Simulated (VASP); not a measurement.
# CaCuF4 (I4/mcm) in VASP: notebook

The runs below take CaCuF4 through single point, relaxation of the atoms, with PBE, revPBE+dDsC.

Everything below comes from runs of VASP 6.6.1. Logs are shortened: lines on timing, memory, paths and dates and some standing lists are left out, and cuts for length are marked.

### Step 1. The structure

It takes space group I4/mcm (No. 140, tetragonal). Conventional cell: a = 5.377 Å, b = 5.377 Å, c = 10.320 Å, α = 90.00°, β = 90.00°, γ = 90.00°. Cu (site symmetry mmm) is surrounded by 4 F at 1.88 Å. Ca (site symmetry 422) has 8 F at 2.35 Å as nearest neighbours. F (site symmetry m) has 1 Cu at 1.88 Å as nearest neighbours.

### Step 2. Single point, PBE

File INCAR:

```
SYSTEM = CaCuF4
ALGO = Normal ; EDIFF = 1E-6
ENCUT = 550 ; GGA = PE
ISIF = 2 ; ISMEAR = 0
LASPH = .TRUE. ; LCHARG = .FALSE.
LREAL = .FALSE. ; LWAVE = .FALSE.
NELM = 60 ; PREC = Accurate
SIGMA = 0.05
```

File KPOINTS:

```
k-points
0
G
  7 7 7
  0 0 0
```

File POSCAR:

```
CaCuF4
6.4095
   -0.419455495748      0.419455495748      0.805054996490
    0.419455495748     -0.419455495748      0.805054996490
    0.419455495748      0.419455495748     -0.805054996490
Cu Ca F
2 2 8
Direct
    0.0000000000      0.5000000000      0.5000000000
    0.5000000000      0.0000000000      0.5000000000
    0.7500000000      0.7500000000      0.0000000000
    0.2500000000      0.2500000000      0.0000000000
    0.5476000000      0.0476000000      0.8514000000
    0.0476000000      0.1962000000      0.5000000000
    0.1962000000      0.6962000000      0.1486000000
    0.6962000000      0.5476000000      0.5000000000
    0.9524000000      0.8038000000      0.5000000000
    0.4524000000      0.9524000000      0.1486000000
    0.3038000000      0.4524000000      0.5000000000
    0.8038000000      0.3038000000      0.8514000000
```

Potentials or basis: VASP PAW PBE potentials, release 64 (Cu_GW, Ca_sv_GW, F_GW).

Launch:

```console
cat potpaw_PBE.64/Cu_GW/POTCAR potpaw_PBE.64/Ca_sv_GW/POTCAR potpaw_PBE.64/F_GW/POTCAR > POTCAR
mpirun -np 1 vasp_std > vasp.out
```

OUTCAR:

```text
SYSTEM = CaCuF4
   EDIFF = 1E-6
   ENCUT = 550
   GGA = PE
   ISIF = 2
   ISMEAR = 0
   LASPH = .TRUE.
   LREAL = .FALSE.
   NELM = 60
   PREC = Accurate

 ion  position               nearest neighbor table
   1  0.000  0.500  0.500-   6 1.88   8 1.88   9 1.88  11 1.88
   2  0.500  0.000  0.500-   5 1.88  10 1.88   7 1.88  12 1.88
   3  0.750  0.750  0.000-   7 2.35  12 2.35   6 2.35  11 2.35   8 2.35   9 2.35  10 2.35   5 2.35

   4  0.250  0.250  0.000-   7 2.35  12 2.35   8 2.35   9 2.35   6 2.35  11 2.35   5 2.35  10 2.35

   5  0.548  0.048  0.851-   2 1.88   3 2.35   4 2.35
   6  0.048  0.196  0.500-   1 1.88   3 2.35   4 2.35
   7  0.196  0.696  0.149-   2 1.88   3 2.35   4 2.35
   8  0.696  0.548  0.500-   1 1.88   4 2.35   3 2.35
   9  0.952  0.804  0.500-   1 1.88   4 2.35   3 2.35
  10  0.452  0.952  0.149-   2 1.88   3 2.35   4 2.35
  11  0.304  0.452  0.500-   1 1.88   3 2.35   4 2.35
  12  0.804  0.304  0.851-   2 1.88   3 2.35   4 2.35

  LATTYP: Found a body centered tetragonal cell.
 ALAT       =     5.3770000000
 C/A-ratio  =     1.9192858471

  Lattice vectors:

 A1 = (  -2.6885000000,   2.6885000000,   5.1600000000)
 A2 = (   2.6885000000,  -2.6885000000,   5.1600000000)
 A3 = (   2.6885000000,   2.6885000000,  -5.1600000000)

Analysis of symmetry for initial positions (statically):
=====================================================================
 Subroutine PRICEL returns:
 Original cell was already a primitive cell.

 Routine SETGRP: Setting up the symmetry group for a
 body centered tetragonal supercell.

 Subroutine GETGRP returns: Found 16 space group operations
 (whereof  8 operations were pure point group operations)
 out of a pool of 16 trial point group operations.

The static configuration has the point symmetry C_4h.
 The point group associated with its full space group is D_4h.

Analysis of symmetry for dynamics (positions and initial velocities):
=====================================================================
 Subroutine PRICEL returns:
 Original cell was already a primitive cell.

 Routine SETGRP: Setting up the symmetry group for a
 body centered tetragonal supercell.

 Subroutine GETGRP returns: Found 16 space group operations
 (whereof  8 operations were pure point group operations)
[... 132 lines left out ...]
   TEBEG  =    0.0;   TEEND  =   0.0 temperature during run
   PSTRESS=    0.0 pullay stress
   NELECT =      98.0000    total number of electrons
   NUPDOWN=      -1.0000    fix difference up-down
   EMIN   =  10.00;   EMAX   =-10.00  energy-range for DOS
   EFERMI =   0.00;   METHOD = LEGACY
   ISMEAR =     0;   SIGMA  =   0.05  broadening in eV -4-tet -1-fermi 0-gaus
   EFERMI_NEDOS =   21; number of points for ismear=-14 and -15
   IALGO  =     38    algorithm
   IMIX   =      4    mixing-type and parameters
     AMIX     =   0.40;   BMIX     =  1.00
     AMIX_MAG =   1.60;   BMIX_MAG =  1.00
  volume/ion in A,a.u.               =      12.43        83.90
  Fermi-wavevector in a.u.,A,eV,Ry     =   1.423116  2.689299 27.555319  2.025259
  Thomas-Fermi vector in A             =   2.543748
   LORBIT       =      0    0 simple, 1 ext, 2 COOP (PROOUT), +10 PAW based schemes
   GGA     = PE    functional components
   LHFCALC =     F    Hartree Fock is set to
   AEXX    =    0.0000 exact exchange contribution
   IVDW    =     0    specifies the selected vdW correction
   LEPSILON=     F    determine dielectric tensor
   LRPA    =     F    only Hartree local field effects (RPA)
 non-spin polarized calculation
 Gauss-broadening in eV      SIGMA  =   0.05
  energy-cutoff  :      550.00
  volume of cell :      149.19
 maximum number of plane-waves:      4396
 NGX is ok and might be reduce to    50
   NGX = 25   NGY = 25   NGZ = 25

 number of electron      97.9999980 magnetization

 Free energy of the ion-electron system (eV)
  ---------------------------------------------------
  ext. energy  EPLUGINS =         0.00000000
  ---------------------------------------------------
  free energy    TOTEN  =       -67.91984449 eV

  energy without entropy =      -67.89701138  energy(sigma->0) =      -67.90842794

 E-fermi :   2.7620     XC(G=0): -10.0048

 val. band max:        2.7613774753   @ k =   0.2857   0.1429   0.0000
 cond. band min:       2.7638584014   @ k =  -0.1429  -0.2857   0.1429
 fundamental gap:      0.0024809261
 Fermi energy:         2.7620043551

 k-point     1 :       0.0000    0.0000    0.0000
  band No.  band energies     occupation
      1     -35.8805      2.00000
      2     -35.8539      2.00000
      3     -20.4114      2.00000
      4     -20.2201      2.00000
      5     -20.1165      2.00000
      6     -20.1165      2.00000
[... 1453 lines left out ...]
     57      10.0469      0.00000
     58      10.3400      0.00000

 [... further k-points ...]

------------------------ aborting loop because EDIFF is reached ----------------------------------------

  FORCE on cell =-STRESS in cart. coord.  units (eV):
  Direction    XX          YY          ZZ          XY          YZ          ZX
  --------------------------------------------------------------------------------------
  -------------------------------------------------------------------------------------
  Total        3.3850362      3.3850362      3.2955355      0.0000000     -0.0000000      0.0000000
  in kB       36.3533237     36.3533237     35.3921382      0.0000000     -0.0000000      0.0000000
  external PRESSURE =      36.0329285 kB  Pullay stress =       0.0000000 kB

 VOLUME and BASIS-vectors are now :
 -----------------------------------------------------------------------------
  energy-cutoff  :      550.00
  volume of cell :      149.19
      direct lattice vectors                 reciprocal lattice vectors
    -2.688500000  2.688500000  5.160000000     0.000000000  0.185977311  0.096899225
     2.688500000 -2.688500000  5.160000000     0.185977311  0.000000000  0.096899225
     2.688500000  2.688500000 -5.160000000     0.185977311  0.185977311  0.000000000

 POSITION                                       TOTAL-FORCE (eV/Angst)
 -----------------------------------------------------------------------------------
      2.68850      0.00000      0.00000        -0.000000     -0.000000      0.000000
      0.00000      2.68850      0.00000        -0.000000      0.000000      0.000000
      0.00000      0.00000      7.74000        -0.000000     -0.000000      0.000000
      0.00000      0.00000      2.58000        -0.000000     -0.000000      0.000000
      0.94474      3.63324     -1.32199         0.223804      0.223804     -0.313268
      1.74376      0.94474     -1.32199        -0.223804      0.223804     -0.313268
      1.74376     -0.94474      3.83801        -0.223804     -0.223804     -0.313268
      0.94474      1.74376      3.83801         0.223804     -0.223804     -0.313268
      0.94474      1.74376      6.48199         0.223804     -0.223804      0.313268
      1.74376     -0.94474      6.48199        -0.223804     -0.223804      0.313268
      1.74376      0.94474      1.32199        -0.223804      0.223804      0.313268
      0.94474      3.63324      1.32199         0.223804      0.223804      0.313268
 -----------------------------------------------------------------------------------
    total drift:                               -0.000000     -0.000000      0.000000

  FREE ENERGIE OF THE ION-ELECTRON SYSTEM (eV)
  ---------------------------------------------------
  free  energy   TOTEN  =       -67.9198444889 eV

  energy  without entropy=      -67.8970113833  energy(sigma->0) =      -67.90842794
```

It took 8.8 min on 1 thread of Intel Xeon Platinum 8375C at 2.90GHz (Ice Lake), shared host; peak memory 0.55 GiB.

Results:

| Item | Value |
| --- | --- |
| Free energy | -67.9198 eV |
| Largest force | 0.445 eV/Å |
| Band gap on the k mesh | none (metal or under the smearing width) |

Forces on the atoms (eV/Å):
```
Cu   0.000  0.000  0.000
Cu   0.000  0.000  0.000
Ca   0.000  0.000  0.000
Ca   0.000  0.000  0.000
F    0.224  0.224 -0.313
F   -0.224  0.224 -0.313
F   -0.224 -0.224 -0.313
F    0.224 -0.224 -0.313
F    0.224 -0.224  0.313
F   -0.224 -0.224  0.313
F   -0.224  0.224  0.313
F    0.224  0.224  0.313
```

Caveat: the cutoff is under 1.25 times the usual one of these potentials, so pressure, stress and relaxed cells hold a basis-set (Pulay) error; the run has no spin polarisation; semilocal functionals often make such compounds metallic where correlation or magnetic order opens a gap, which also shifts bond lengths.

### Step 3. Single point, PBE

File run.py:

```python
from ase.calculators.vasp import Vasp
from ase.dft.bandgap import bandgap
from ase.io import read

atoms = read('POSCAR')
calc = Vasp(
    directory='calc',
    xc='pbe',
    pp='PBE',
    setups={'base': 'minimal', 'Cu': '_GW', 'Ca': '_sv_GW', 'F': '_GW'},
    prec='Accurate',
    encut=550,
    ediff=1e-06,
    ismear=0,
    sigma=0.05,
    lreal=False,
    lasph=True,
    nelm=100,
    algo='Normal',
    isif=2,
    lwave=False,
    lcharg=False,
    kpts=[7, 7, 7],
    gamma=True,
    nbands=61,
)
atoms.calc = calc

print('energy (eV):', atoms.get_potential_energy())
print('free energy (eV):', atoms.get_potential_energy(force_consistent=True))
print('forces (eV/A):')
print(atoms.get_forces())
print('stress (eV/A^3, Voigt):', atoms.get_stress())
print('Fermi level (eV):', calc.get_fermi_level())
gap, top, bottom = bandgap(calc)
print('band gap (eV):', gap, 'from (spin, k, band)', top, 'to', bottom)
```

POSCAR, as its differences from that of step 2:

```diff
@@ -1,6 +1,6 @@
 CaCuF4
-6.4095
-   -0.419455495748      0.419455495748      0.805054996490
-    0.419455495748     -0.419455495748      0.805054996490
-    0.419455495748      0.419455495748     -0.805054996490
+1.0
+   -2.6885000000      2.6885000000      5.1600000000
+    2.6885000000     -2.6885000000      5.1600000000
+    2.6885000000      2.6885000000     -5.1600000000
 Cu Ca F
```

Potentials or basis: VASP PAW PBE potentials, release 64 (Cu_GW, Ca_sv_GW, F_GW).

Launch:

```console
python run.py
```

It took 9.3 min on 1 thread of Intel Xeon Platinum 8375C at 2.90GHz (Ice Lake), shared host; peak memory 0.55 GiB.

Results (log left out):

- Free energy: -67.9198 eV
- Largest force: 0.445 eV/Å
- Band gap on the k mesh: none (metal or under the smearing width)

Forces on the atoms (eV/Å):
```
Cu   0.000  0.000  0.000
Cu   0.000  0.000  0.000
Ca   0.000  0.000  0.000
Ca   0.000  0.000  0.000
F    0.224  0.224 -0.313
F   -0.224  0.224 -0.313
F   -0.224 -0.224 -0.313
F    0.224 -0.224 -0.313
F    0.224 -0.224  0.313
F   -0.224 -0.224  0.313
F   -0.224  0.224  0.313
F    0.224  0.224  0.313
```

Levels at points of the mesh, in eV from the Fermi level:
```
           k point  band 47  band 48  band 49  band 50  band 51  band 52
(0.00, 0.00, 0.00)    -1.10    -1.06    -0.08    -0.08     3.98     6.33
```

Caveat: the cutoff is under 1.25 times the usual one of these potentials, so pressure, stress and relaxed cells hold a basis-set (Pulay) error; the run has no spin polarisation; semilocal functionals often make such compounds metallic where correlation or magnetic order opens a gap, which also shifts bond lengths. With open d or f shells a metallic result of PBE can be an artefact of self-interaction; +U or a hybrid may open a gap.

### Step 4. Relaxation of the atoms, revPBE+dDsC (volume scaled by 1.08)

File INCAR:

```
SYSTEM = CaCuF4
ALGO     = Normal         ! electronic algorithm
EDIFF    = 1E-6           ! SCF threshold, eV
EDIFFG   = -0.01          ! ionic threshold
ENCUT    = 400            ! plane-wave cutoff, eV
GGA      = RE             ! functional
IBRION   = 2              ! ionic algorithm
ISIF     = 2              ! what is computed and relaxed
ISMEAR   = -1             ! smearing method
IVDW     = 4              ! dispersion correction
LASPH    = .TRUE.         ! aspherical terms in the spheres
LCHARG   = .FALSE.        ! write CHGCAR
LREAL    = .FALSE.        ! projectors in reciprocal space
LWAVE    = .FALSE.        ! write WAVECAR
NELM     = 80             ! most SCF steps
NSW      = 60             ! ionic steps
PREC     = Accurate       ! precision mode
SIGMA    = 0.02           ! smearing width, eV
```

KPOINTS is that of step 2.

POSCAR, as its differences from that of step 3:

```diff
@@ -2,5 +2,5 @@
 1.0
-   -2.6885000000      2.6885000000      5.1600000000
-    2.6885000000     -2.6885000000      5.1600000000
-    2.6885000000      2.6885000000     -5.1600000000
+   -2.7583621996      2.7583621996      5.2940855309
+    2.7583621996     -2.7583621996      5.2940855309
+    2.7583621996      2.7583621996     -5.2940855309
 Cu Ca F
```

Potentials or basis: VASP PAW PBE potentials, release 64 (Cu, Ca_sv, F_s).

Launch:

```console
cat potpaw_PBE.64/Cu/POTCAR potpaw_PBE.64/Ca_sv/POTCAR potpaw_PBE.64/F_s/POTCAR > POTCAR
mpirun -np 1 vasp_std > vasp.out
```

Run time: 21 min. Hardware: 1 thread of Intel Xeon Platinum 8375C at 2.90GHz (Ice Lake), shared host; peak memory 0.48 GiB.

The run converged. Its results:

```yaml
Free_energy: -57.5497 eV
Energy_gained_by_relaxing: 0.8 meV/atom
Ionic_steps: 8
Pressure_after_relaxing: -2.4 GPa
Largest_force_after_relaxing: 0.008 eV/Å
Band_gap_on_the_k_mesh: none (metal or under the smearing width)
Hirshfeld_charges: Cu +0.62, +0.63; Ca +0.43; F -0.26 e
Dispersion_energy_per_atom: -0.237 eV
```

Forces in eV/Å, atoms in the order of the input:
```
Cu   0.000  0.000  0.000
Cu   0.000  0.000  0.000
Ca   0.000  0.000  0.000
Ca   0.000  0.000  0.000
F    0.003  0.003  0.007
F   -0.003  0.003  0.007
F   -0.003 -0.003  0.007
F    0.003 -0.003  0.007
F    0.003 -0.003 -0.007
F   -0.003 -0.003 -0.007
F   -0.003  0.003 -0.007
F    0.003  0.003 -0.007
```

Stress tensor (GPa, compression positive):
```
-1.88  0.00  0.00
 0.00 -1.88  0.00
 0.00  0.00 -3.38
```

Step by step:
```
step  energy change (eV)  largest force (eV/Å)  pressure (GPa)
   1              0.0000                0.1330           -2.08
   2             -0.0076                0.0424           -2.30
   3             -0.0080                0.0348           -2.28
   4             -0.0090                0.0201           -2.31
   5             -0.0101                0.0170           -2.41
   6             -0.0097                0.0101           -2.37
   7             -0.0098                0.0102           -2.35
   8             -0.0098                0.0081           -2.38
```

Final structure:
```
Cu Ca F
1.0
    -2.75836    2.75836    5.29409
     2.75836   -2.75836    5.29409
     2.75836    2.75836   -5.29409
Cu Ca F
2 2 8
Direct
  0.00000 0.50000 0.50000
  0.50000 0.00000 0.50000
  0.75000 0.75000 0.00000
  0.25000 0.25000 0.00000
  0.54779 0.04779 0.85310
  0.04779 0.19470 0.50000
  0.19470 0.69470 0.14690
  0.69470 0.54779 0.50000
  0.95221 0.80530 0.50000
  0.45221 0.95221 0.14690
  0.30530 0.45221 0.50000
  0.80530 0.30530 0.85310
```

Levels at points of the mesh, in eV from the Fermi level:
```tsv
k point	band 45	band 46	band 47	band 48	band 49	band 50	band 51	band 52	band 53	band 54
(0.00, 0.00, 0.00)	-1.17	-1.16	-0.93	-0.87	-0.08	-0.08	4.08	6.57	6.70	6.97
```

Caveat: the PAW data sets were made with another functional, which shifts forces and pressure a little; the run has no spin polarisation; semilocal functionals often make such compounds metallic where correlation or magnetic order opens a gap, which also shifts bond lengths; pairwise dispersion overbinds metals, which lowers pressure and volume.
